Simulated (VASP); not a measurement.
**NbN with LDA: from relaxation to properties**

Aim: relax NbN, then compute properties on the relaxed cell. The steps: relaxing cell and atoms (LDA), second relaxation, single point with fields (LDA), band structure (LDA), density of states (LDA), zone-centre phonons (LDA), volume scan with LDA and fit for LDA. The start is a cell from a database of measured crystal structures.

Method: LDA; plane waves and PAW (Nb_sv, N), in VASP 6.6.1.

This is a report of a sequence of runs, with most program output left out.

## 1. Set-up

Before any relaxation, the start is as follows. Symmetry: P6_3/mmc, No. 194, hexagonal system. The conventional cell has a = 2.967 Å, b = 2.967 Å, c = 5.538 Å, α = 90.00°, β = 90.00°, γ = 120.00°. Nb has 6 N at 2.20 Å nearest. N has 6 Nb at 2.20 Å nearest. Farther neighbours and most contacts between anions are not listed.

As a file:

```cif
data_structure
_symmetry_space_group_name_H-M 'P 1'
_symmetry_Int_Tables_number 1
_cell_length_a 2.9670
_cell_length_b 2.9670
_cell_length_c 5.5380
_cell_angle_alpha 90.000
_cell_angle_beta 90.000
_cell_angle_gamma 120.000
_cell_volume 42.22
loop_
_atom_site_label
_atom_site_type_symbol
_atom_site_fract_x
_atom_site_fract_y
_atom_site_fract_z
_atom_site_occupancy
Nb1 Nb 0.33333 0.66667 0.25000 1
Nb2 Nb 0.66667 0.33333 0.75000 1
N3 N 0.00000 0.00000 0.00000 1
N4 N 0.00000 0.00000 0.50000 1
```

## 2. Relaxing cell and atoms (LDA)

Properties are meant for the cell that this level of theory prefers, so cell and atoms are relaxed first (ISIF = 3) until forces and stress are small; EDIFFG sets the threshold. LDA, the lowest rung, knows the local density alone.

The input, INCAR:

```
SYSTEM = NbN
PREC = Accurate
ENCUT = 520
EDIFF = 1E-06
NELM = 100
ISMEAR = 0
SIGMA = 0.05
LREAL = .FALSE.
ALGO = Normal
GGA = CA
NBANDS = 24
LASPH = .TRUE.
LORBIT = 11
LWAVE = .FALSE.
LCHARG = .FALSE.
KPAR = 4
IBRION = 2
NSW = 60
ISIF = 3
EDIFFG = -0.01
```

The input, POSCAR:

```
NbN
1.0
    2.9670000000      0.0000000000      0.0000000000
   -1.4835000000      2.5694973730      0.0000000000
    0.0000000000      0.0000000000      5.5380000000
Nb N
2 2
Direct
    0.3333333333      0.6666666667      0.2500000000
    0.6666666667      0.3333333333      0.7500000000
    0.0000000000      0.0000000000      0.0000000000
    0.0000000000      0.0000000000      0.5000000000
```

The input, KPOINTS:

```
Automatic mesh
0
Gamma
7 7 4
0 0 0
```

PAW data sets: Nb_sv and N (LDA family, release 64).

On the command line:

```console
$ mpirun -np 4 vasp_std
```

Wall time 51 s (4 MPI ranks of AMD EPYC 7R43, shared host); peak memory 0.51 GiB; 3.3 min of CPU time.

The k-mesh is coarse for a metal. The run keeps the 24 symmetry operations of its start, so it cannot find a distortion of lower symmetry.

Relaxation path:

```tsv
step	energy less that of the first step (eV)	largest force (eV/Å)	pressure (GPa)	volume (Å³)
1	0.0000	0.0000	-9.37	42.22
2	0.1525	0.0000	25.69	38.56
3	-0.0361	0.0000	-0.11	41.07
4	-0.0362	0.0000	0.09	41.04
5	-0.0361	0.0000	0.28	41.02
6	-0.0370	0.0000	0.22	41.03
7	-0.0370	0.0000	0.23	41.03
8	-0.0370	0.0000	0.21	41.03
9	-0.0368	0.0000	0.27	41.02
10	-0.0370	0.0000	0.24	41.03
11	-0.0370	0.0000	-0.41	41.10
12	-0.0370	0.0000	-0.02	41.06
```

```tsv
conventional cell, symmetrised	before	after	change
a (Å)	2.967	2.947	-0.7 %
b (Å)	2.967	2.947	-0.7 %
c (Å)	5.538	5.460	-1.4 %
volume (Å³/atom)	10.56	10.26	-2.8 %
```

The relaxed structure:

```xyz
4
Lattice="2.9466 0.0000 0.0000 -1.4733 2.5519 0.0000 0.0000 0.0000 5.4599" Properties=species:S:1:pos:R:3 pbc="T T T"
Nb    0.0000    1.7012    1.3650
Nb    1.4733    0.8506    4.0949
N     0.0000    0.0000    0.0000
N     0.0000    0.0000    2.7299
```

This step gave:

- electrons: 36
- bands: 24
- irreducible k-points: 24
- symmetry operations: 24
- free energy (TOTEN): -46.30 eV
- energy at zero smearing: -46.30 eV
- Fermi energy: 13.77 eV
- pressure: -0.01638 GPa
- metallic: yes
- SCF cycles over all ionic steps: 77

It ends with forces that vanish by symmetry and a pressure of -0.02 GPa. The volume lies -2.8 % from that of the database's start, which holds the thermal and zero-point expansion of its experiment.

## 3. Second relaxation

The basis stayed that of the start cell while the cell moved. A rerun from the cell reached resets it; the error of the finite cutoff stays. The mesh changes with the cell too.

INCAR is that of step 2.

The input, POSCAR:

```
NbN
1.0
    2.9466393320      0.0000000000      0.0000000000
   -1.4733196660      2.5518645173      0.0000000000
    0.0000000000      0.0000000000      5.4598904366
Nb N
2 2
Direct
    0.3333333333      0.6666666667      0.2500000000
    0.6666666667      0.3333333333      0.7500000000
    0.0000000000      0.0000000000      0.0000000000
    0.0000000000      0.0000000000      0.5000000000
```

The input, KPOINTS:

```
Automatic mesh
0
Gamma
8 8 4
0 0 0
```

On the command line:

```console
$ mpirun -np 4 vasp_std
```

Run time: 19 s. Hardware: 4 MPI ranks; peak memory 0.5 GiB.

Step by step:

```tsv
step	energy less that of the first step (eV)	largest force (eV/Å)	pressure (GPa)	volume (Å³)
1	0.0000	0.0000	-0.03	41.06
2	-0.0001	0.0000	0.01	41.04
3	-0.0003	0.0000	-0.01	41.05
```

```tsv
conventional cell, symmetrised	before	after	change
a (Å)	2.947	2.944	-0.1 %
b (Å)	2.947	2.944	-0.1 %
c (Å)	5.460	5.468	+0.2 %
volume (Å³/atom)	10.26	10.26	-0.0 %
```

The relaxed structure:

```cif
data_structure
_symmetry_space_group_name_H-M 'P 1'
_symmetry_Int_Tables_number 1
_cell_length_a 2.9441
_cell_length_b 2.9441
_cell_length_c 5.4684
_cell_angle_alpha 90.000
_cell_angle_beta 90.000
_cell_angle_gamma 120.000
_cell_volume 41.05
loop_
_atom_site_label
_atom_site_type_symbol
_atom_site_fract_x
_atom_site_fract_y
_atom_site_fract_z
_atom_site_occupancy
Nb1 Nb 0.33333 0.66667 0.25000 1
Nb2 Nb 0.66667 0.33333 0.75000 1
N3 N 0.00000 0.00000 0.00000 1
N4 N 0.00000 0.00000 0.50000 1
```

This step gave:

- irreducible k-points: 30
- free energy (TOTEN): -46.31 eV
- energy at zero smearing: -46.31 eV
- Fermi energy: 14.01 eV
- pressure: -0.01135 GPa
- SCF cycles over all ionic steps: 23

It ends with forces that vanish by symmetry and a pressure of -0.01 GPa. The volume moved by only 0.01 %, so the volume is settled.

## 4. Single point with fields (LDA)

The relaxed cell gets a fresh self-consistent run, on a basis set for its own volume, to fix the density and to check the remaining stress.

Edit INCAR of step 3 so:

```diff
@@ -14,7 +14,5 @@
 LWAVE = .FALSE.
-LCHARG = .FALSE.
-KPAR = 4
-IBRION = 2
-NSW = 60
-ISIF = 3
-EDIFFG = -0.01
+LCHARG = .TRUE.
+ISIF = 2
+LELF = .TRUE.
+LVHAR = .TRUE.
```

The input, POSCAR:

```
NbN
1.0
    2.9441448921      0.0000000000      0.0000000000
   -1.4720724460      2.5497042690      0.0000000000
    0.0000000000      0.0000000000      5.4683863589
Nb N
2 2
Direct
    0.3333333333      0.6666666667      0.2500000000
    0.6666666667      0.3333333333      0.7500000000
    0.0000000000      0.0000000000      0.0000000000
    0.0000000000      0.0000000000      0.5000000000
```

KPOINTS is that of step 3.

On the command line:

```console
$ mpirun -np 4 vasp_std
```

Wall time 12 s (4 MPI ranks); peak memory 0.34 GiB; 44 s of CPU time.

This step gave:

| Quantity | Value |
| --- | --- |
| SCF cycles | 13 |
| pressure | 0.01401 GPa |

Valence electrons inside each PAW sphere by angular momentum. Sphere charges, by row:

```tsv
atom	s (e)	p (e)	d (e)	tot (e)
Nb1	2.161	6.078	2.503	10.74
Nb2	2.161	6.078	2.503	10.74
N3	1.223	2.512	0	3.734
N4	1.223	2.512	0	3.734
```

Electrostatic potential energy in the ac plane at fractional y = 0.000, with atoms of N within 0.2 Å of it. With pseudopotentials it is smooth inside the atoms' cores, unlike the true potential.

Ten even steps from '0' (-53 eV) to '9' (-1 eV):
```
100699999999600
004899999999840
568999999999986
999998877889999
999997655679999
999986544568999
999986433468999
999986544568999
999997655679999
999998877889999
568999999999986
004899999999840
100699999999600
310599999999501
100699999999600
004899999999840
568999999999986
999998877889999
999997655679999
999986544568999
999986433468999
999986544568999
999997655679999
999998877889999
568999999999986
004899999999840
100699999999600
310599999999501
```
Columns run along a (2.9 Å; values clipped at the 3rd and 97th percentile), rows up along c (5.5 Å). Atoms in or near the plane, at fractional coordinates: N at (0.00, 0.00), N at (0.00, 0.50).

ELF in the ac plane at fractional y = 0.000, with atoms of N within 0.2 Å of it. It is the smooth field of the valence electrons, not physical close to the nuclei.

Ten even steps from '0' (0.05) to '9' (0.81):
```
258996211269985
889974100147998
999852000025899
987521111112578
554212344321245
221113566531112
110114677641101
221113566531112
554212344321245
987521111112578
999852000025899
889974100147998
258996211269985
027996311369972
258996211269985
889974100147998
999852000025899
987521111112578
554212344321245
221113566531112
110114677641101
221113566531112
554212344321245
987521111112578
999852000025899
889974100147998
258996211269985
027996311369972
```
Columns run along a (2.9 Å), rows up along c (5.5 Å). Atoms in or near the plane, at fractional coordinates: N at (0.00, 0.00), N at (0.00, 0.50).

Valence density in the ac plane at fractional y = 0.000, with atoms of N within 0.2 Å of it. It is the smooth field of the valence electrons, not physical close to the nuclei.

Ten even steps from '_' (0.2 e/Å³) to '@' (3.6 e/Å³):
```
@@@@##--..____________..--##@@
%%##++::..____________..::++##
==--::..________________..::--
......____________________....
____________........__________
__________..::::::::..________
__________..::----::..________
__________..::::::::..________
____________........__________
......____________________....
==--::..________________..::--
%%##++::..____________..::++##
@@@@##--..____________..--##@@
@@@@%%==..____________..==%%@@
@@@@##--..____________..--##@@
%%##++::..____________..::++##
==--::..________________..::--
......____________________....
____________........__________
__________..::::::::..________
__________..::----::..________
__________..::::::::..________
____________........__________
......____________________....
==--::..________________..::--
%%##++::..____________..::++##
@@@@##--..____________..--##@@
@@@@%%==..____________..==%%@@
```
Columns run along a (2.9 Å), rows up along c (5.5 Å). Atoms in or near the plane, at fractional coordinates: N at (0.00, 0.00), N at (0.00, 0.50).

In this run the pressure is 0.01 GPa, small enough to go on.

## 5. Band structure (LDA)

Levels along the symmetry lines show where the bands peak and cross; KPOINTS_OPT computes them in the converged potential.

The input, INCAR:

```
SYSTEM = NbN
PREC = Accurate
ENCUT = 520
EDIFF = 1E-06
NELM = 100
ISMEAR = 0
SIGMA = 0.05
LREAL = .FALSE.
ALGO = Normal
GGA = CA
NBANDS = 32
LASPH = .TRUE.
LORBIT = 11
LWAVE = .FALSE.
LCHARG = .FALSE.
KPAR = 4
```

POSCAR is that of step 4.

KPOINTS is that of step 4.

The input, KPOINTS_OPT:

```
Line mode
16
Line-mode
Reciprocal
  0.00000000   0.00000000   0.00000000 GAMMA
  0.50000000   0.00000000   0.00000000 M

  0.50000000   0.00000000   0.00000000 M
  0.33333333   0.33333333   0.00000000 K

  0.33333333   0.33333333   0.00000000 K
  0.00000000   0.00000000   0.00000000 GAMMA

  0.00000000   0.00000000   0.00000000 GAMMA
  0.00000000   0.00000000   0.50000000 A

  0.00000000   0.00000000   0.50000000 A
  0.50000000   0.00000000   0.50000000 L

  0.50000000   0.00000000   0.50000000 L
  0.33333333   0.33333333   0.50000000 H

  0.33333333   0.33333333   0.50000000 H
  0.00000000   0.00000000   0.50000000 A

  0.50000000   0.00000000   0.50000000 L
  0.50000000   0.00000000   0.00000000 M

  0.33333333   0.33333333   0.00000000 K
  0.33333333   0.33333333   0.50000000 H
```

On the command line:

```console
$ mpirun -np 4 vasp_std
```

Run time: 47 s. Hardware: 4 MPI ranks; peak memory 0.59 GiB; 3 min of CPU time.

Spin-orbit coupling is off here; it would split degenerate levels.

Numbers from this step:

- bands: 32
- pressure: -0.02534 GPa

The electronic bands at the labelled points (eV, zero at the Fermi level; # counts the bands kept):

```tsv
point	#5	#6	#7	#8	#9	#10	#11	#12
Γ	-4.33	-3.05	-2.85	-1.20	-1.20	0.17	0.17	0.62
0.47 of the way	-4.66	-3.56	-3.35	-1.35	0.44	1.38	1.86	2.84
M	-4.18	-3.72	-3.69	0.63	1.40	1.80	3.15	3.43
0.47 of the way	-5.02	-4.45	-2.81	0.16	2.25	2.52	2.67	2.84
K	-6.62	-5.22	-0.91	-0.91	2.00	2.15	2.15	3.47
0.47 of the way	-4.56	-4.06	-3.26	-1.02	1.16	1.99	2.19	2.78
Γ	-4.33	-3.05	-2.85	-1.20	-1.20	0.17	0.17	0.62
0.53 of the way	-4.70	-4.70	-1.17	-0.46	-0.46	0.49	0.56	0.56
A	-5.14	-5.14	-0.06	-0.06	0.61	0.61	0.61	0.61
0.53 of the way	-5.14	-5.14	-1.75	-1.75	1.08	1.08	1.83	1.83
L	-5.35	-5.35	-1.40	-1.40	2.90	2.90	3.45	3.45
0.47 of the way	-5.21	-5.21	-1.22	-1.22	2.33	2.33	3.60	3.60
H	-5.07	-5.07	-0.74	-0.74	1.70	1.70	3.50	3.50
0.53 of the way	-5.12	-5.12	-1.96	-1.96	1.60	1.60	1.72	1.72
A	-5.14	-5.14	-0.06	-0.06	0.61	0.61	0.61	0.61
jump to L	-5.35	-5.35	-1.40	-1.40	2.90	2.90	3.45	3.45
0.47 of the way	-5.45	-4.33	-2.65	-0.22	2.29	2.36	3.33	3.35
M	-4.18	-3.72	-3.69	0.63	1.40	1.80	3.15	3.43
jump to K	-6.62	-5.22	-0.91	-0.91	2.00	2.15	2.15	3.47
0.47 of the way	-5.72	-5.57	-0.84	-0.84	1.95	1.95	2.57	3.68
H	-5.07	-5.07	-0.74	-0.74	1.70	1.70	3.50	3.50
```

Of the projections kept (Nb, N), the largest for each band there; the rest of the weight can lie on other orbitals:

```tsv
point	#5	#6	#7	#8	#9	#10	#11	#12
Γ	N 0.72	Nb 1.00	N 0.94	Nb 1.00	Nb 1.00	Nb 1.00	Nb 1.00	Nb 0.69
M	Nb 0.98	N 0.84	N 0.87	Nb 0.80	Nb 0.81	Nb 1.00	Nb 0.97	Nb 0.77
K	N 0.62	N 0.61	Nb 0.83	Nb 0.83	Nb 0.91	Nb 0.95	Nb 0.95	Nb 0.83
Γ	N 0.72	Nb 1.00	N 0.94	Nb 1.00	Nb 1.00	Nb 1.00	Nb 1.00	Nb 0.69
A	N 0.56	N 0.56	Nb 0.66	Nb 0.66	Nb 0.93	Nb 0.93	Nb 0.93	Nb 0.93
L	N 0.63	N 0.63	Nb 0.70	Nb 0.70	Nb 0.94	Nb 0.94	Nb 0.87	Nb 0.87
```

There is no gap at this level.

## 6. Density of states (LDA)

Here the states are counted by energy and projected on the atoms. The mesh is finer than in the run before.

Edit INCAR of step 5 so:

```diff
@@ -5,3 +5,3 @@
 NELM = 100
-ISMEAR = 0
+ISMEAR = -5
 SIGMA = 0.05
@@ -16 +16,2 @@
 KPAR = 4
+NEDOS = 2001
```

POSCAR is that of step 5.

The input, KPOINTS:

```
Automatic mesh
0
Gamma
11 11 5
0 0 0
```

On the command line:

```console
$ mpirun -np 4 vasp_std
```

Elapsed: 25 s, on 4 MPI ranks; peak memory 0.59 GiB; 84 s of CPU time.

With tetrahedra the forces and stress of a metal are not exact derivatives of the energy.

Numbers from this step:

| Property | Result |
| --- | --- |
| SCF cycles | 15 |
| irreducible k-points | 48 |
| free energy (TOTEN) | -46.29 eV |
| Fermi energy | 13.94 eV |
| pressure | 0.1367 GPa |
| DOS at the Fermi level | 0.7671 states/eV/cell |

The density of states has structure finer than the step of the table below, so its rows give means over 0.5 eV, whole bins alone (the curve runs from -12.0 to 3.65 eV). Peaks (eV: height): total -6.74: 4.99, -6.09: 5.46, -4.89: 7.19, 3.49: 6.85; Nb d -6.09: 1.30, -4.89: 1.38, 1.96: 3.24, 3.49: 4.54; N p -6.74: 1.79, -6.09: 2.04, -4.89: 3.08, 3.49: 0.856; Nb p -6.74: 0.230, -6.09: 0.129, -5.37: 0.130, -4.89: 0.289; N s 3.49: 0.303.

States under -12.0 eV and over 3.7 eV are left out. The density of states by energy, zero at the Fermi level; means over each step; values in states/eV/cell:

```tsv
energy (eV)	total	Nb d	N p	Nb p	N s	Nb s
-9.5	0	0	0	0	0	0
-9.0	0.0160	0.00222	0.00467	1.1e-4	8.3e-5	0.00203
-8.5	0.463	0.0768	0.139	0.00485	0.00262	0.0446
-8.0	1.90	0.358	0.598	0.0307	0.0130	0.131
-7.5	2.41	0.494	0.786	0.0641	0.0198	0.106
-7.0	3.83	0.872	1.33	0.151	0.0168	0.0799
-6.5	2.76	0.642	1.00	0.100	0.00958	0.0406
-6.0	3.16	0.768	1.18	0.0735	0.0140	0.0587
-5.5	2.17	0.498	0.868	0.0668	0.00400	0.0120
-5.0	4.03	0.835	1.69	0.147	0.00856	0.0136
-4.5	2.39	0.468	1.03	0.0849	0.00599	0.0106
-4.0	0.763	0.132	0.357	0.0258	0.00162	0.00291
-3.5	0.295	0.0835	0.103	0.00801	8.3e-4	0.00187
-3.0	0.799	0.373	0.128	0.0164	0.00181	0.00661
-2.5	1.09	0.542	0.158	0.0206	0.00170	0.00793
-2.0	1.32	0.675	0.188	0.0271	0.00162	0.00842
-1.5	1.31	0.770	0.140	0.0170	0.00169	0.00902
-1.0	1.56	0.920	0.156	0.0329	0.00217	0.00849
-0.5	1.29	0.793	0.109	0.0310	0.00172	0.00483
0.0	0.845	0.548	0.0598	0.0221	0.00128	0.00215
0.5	0.538	0.404	0.0195	0.00588	7.6e-4	8.0e-4
1.0	1.35	0.984	0.0950	0.00506	0.00996	0.00883
1.5	2.47	1.67	0.249	0.00993	0.0387	0.0313
2.0	3.87	2.78	0.308	0.0187	0.0695	0.0359
2.5	3.31	2.40	0.259	0.0231	0.0840	0.0272
3.0	3.99	2.71	0.406	0.0323	0.159	0.0420
```

The finer mesh and the other smearing move the Fermi level by -0.07 eV from the 8×8×4 run, one measure of the sampling error in the zero of the bands above. Of the states within 0.3 eV of the Fermi level, the largest shares in the PAW spheres are Nb d 65 % and N p 7 %. The rest lies in smaller channels or between the spheres.

## 7. Zone-centre phonons (LDA)

Zone-centre modes test whether the atoms sit at a minimum within this cell. IBRION = 8 takes the force constants from linear response, which needs tightly converged orbitals.

The input, INCAR:

```
SYSTEM = NbN
PREC = Accurate
ENCUT = 520
EDIFF = 1E-08
NELM = 100
ISMEAR = 1
SIGMA = 0.2
LREAL = .FALSE.
ALGO = Normal
GGA = CA
NBANDS = 24
LASPH = .TRUE.
LORBIT = 11
LWAVE = .FALSE.
LCHARG = .FALSE.
KPAR = 4
IBRION = 8
ISIF = 2
```

POSCAR is that of step 6.

The input, KPOINTS:

```
Automatic mesh
0
Gamma
15 15 7
0 0 0
```

On the command line:

```console
$ mpirun -np 4 vasp_std
```

The job ended after 18 min (4 MPI ranks; peak memory 3.3 GiB; 64 min of CPU time).

Energies printed during the response cycles are not total energies of the cell.

Numbers from this step:

- bands: 24
- irreducible k-points: 108
- pressure of the cell: 0.04805 GPa
- largest force of the cell: 0 eV/Å
- Fermi energy: 13.98 eV

The modes at Γ (shares of kinetic energy by element, %):

```tsv
mode	frequency (cm⁻¹)	symmetry	Nb %	N %
1	-1.6	acoustic	87	13
2	-1.6	acoustic	87	13
3	-0.1	acoustic	87	13
4	185.8	E2g	100	0
5	185.8	E2g	100	0
6	347.3	Bg	100	0
7	472.7	E1u	13	87
8	472.7	E1u	13	87
9	507.7	E2u	0	100
10	507.7	E2u	0	100
11	647.5	A2u	13	87
12	675.5	Bu	0	100
```

Displacements in mode 5 (185.8 cm⁻¹), the largest set to 1:
```
Nb1 -0.69 -1.00  0.00
Nb2  0.69  1.00  0.00
N3   0.00  0.00  0.00
N4   0.00  0.00  0.00
```

Displacements in mode 11 (647.5 cm⁻¹), the largest set to 1:
```
Nb1  0.00  0.00  0.15
Nb2  0.00  0.00  0.15
N3   0.00  0.00 -1.00
N4   0.00  0.00 -1.00
```

The three acoustic modes lie within 1.6 cm⁻¹ of zero, and all others are real. By the characters of their eigenvectors the optical modes sort into (cm⁻¹) Raman active: E2g 186; infrared active: E1u 473, A2u 648; silent: Bg 347, E2u 508, Bu 675. B labels carry no number here, since it depends on the setting of the axes. With a centre of inversion no mode is active in both.

## 8. Volume scan with LDA, volume scale 0.94

An equation of state needs energies on both sides of the minimum, all on one mesh and cutoff.

The input, INCAR:

```
SYSTEM = NbN
PREC = Accurate
ENCUT = 520
EDIFF = 1E-06
NELM = 100
ISMEAR = 0
SIGMA = 0.05
LREAL = .FALSE.
ALGO = Normal
GGA = CA
NBANDS = 24
LASPH = .TRUE.
LORBIT = 11
LWAVE = .FALSE.
LCHARG = .FALSE.
KPAR = 4
ISIF = 2
```

The input, POSCAR:

```
NbN
1.0
    2.8840434383      0.0000000000      0.0000000000
   -1.4420217191      2.4976548832      0.0000000000
    0.0000000000      0.0000000000      5.3567553143
Nb N
2 2
Direct
    0.3333333333      0.6666666667      0.2500000000
    0.6666666667      0.3333333333      0.7500000000
    0.0000000000      0.0000000000      0.0000000000
    0.0000000000      0.0000000000      0.5000000000
```

The input, KPOINTS:

```
Automatic mesh
0
Gamma
8 8 4
0 0 0
```

On the command line:

```console
$ mpirun -np 4 vasp_std
```

Wall time 9.8 s (4 MPI ranks); peak memory 0.49 GiB; 37 s of CPU time.

The scan keeps the cell's shape and the fractional positions fixed.

This step gave:

```yaml
scf_cycles: 13
irreducible_k_points: 30
free_energy_toten: -46.12 eV
fermi_energy: 15.11 eV
pressure: 25.34 GPa
```

The pressure here is 25.34 GPa.

## 9. Volume scan with LDA, volume scale 0.96

INCAR is that of step 8.

The input, POSCAR:

```
NbN
1.0
    2.9043542726      0.0000000000      0.0000000000
   -1.4521771362      2.5152445817      0.0000000000
    0.0000000000      0.0000000000      5.3944801862
Nb N
2 2
Direct
    0.3333333333      0.6666666667      0.2500000000
    0.6666666667      0.3333333333      0.7500000000
    0.0000000000      0.0000000000      0.0000000000
    0.0000000000      0.0000000000      0.5000000000
```

KPOINTS is that of step 8.

On the command line:

```console
$ mpirun -np 4 vasp_std
```

Elapsed: 10 s, on 4 MPI ranks; peak memory 0.47 GiB.

This step gave:

```yaml
free_energy_toten: -46.23 eV
fermi_energy: 14.73 eV
pressure: 16.02 GPa
```

The pressure falls from 25.34 to 16.02 GPa.

The run ends at a pressure of 16.02 GPa.

## 10. Volume scan with LDA, volume scale 0.98

INCAR is that of step 9.

The input, POSCAR:

```
NbN
1.0
    2.9243849350      0.0000000000      0.0000000000
   -1.4621924675      2.5325916442      0.0000000000
    0.0000000000      0.0000000000      5.4316846735
Nb N
2 2
Direct
    0.3333333333      0.6666666667      0.2500000000
    0.6666666667      0.3333333333      0.7500000000
    0.0000000000      0.0000000000      0.0000000000
    0.0000000000      0.0000000000      0.5000000000
```

KPOINTS is that of step 9.

On the command line:

```console
$ mpirun -np 4 vasp_std
```

Wall time 10 s (4 MPI ranks); peak memory 0.47 GiB; 38 s of CPU time.

The pressure falls from 16.02 to 7.59 GPa.

The run ends at a pressure of 7.59 GPa.

(Part 1 of 2 ends here.)

[Lines on the potential files, build, host, timing and source positions are cut from VASP's logs without a mark.]

[Logs are printed without paths, hosts, clocks, repeated set-up lines and the standing remarks that a program may print on its own settings, such as how far it seeks lower states.]

[Hosts, paths, dates, database ids (printed as entryN), source tags and the programs' standing remarks are cut or masked in the printed files.]

[A measured line is paired with the nearest computed mode of its activity, which favours agreement.]

[In band tables of VASP the shares of atoms and orbitals are scaled to a sum of 1 inside the atoms' spheres.]
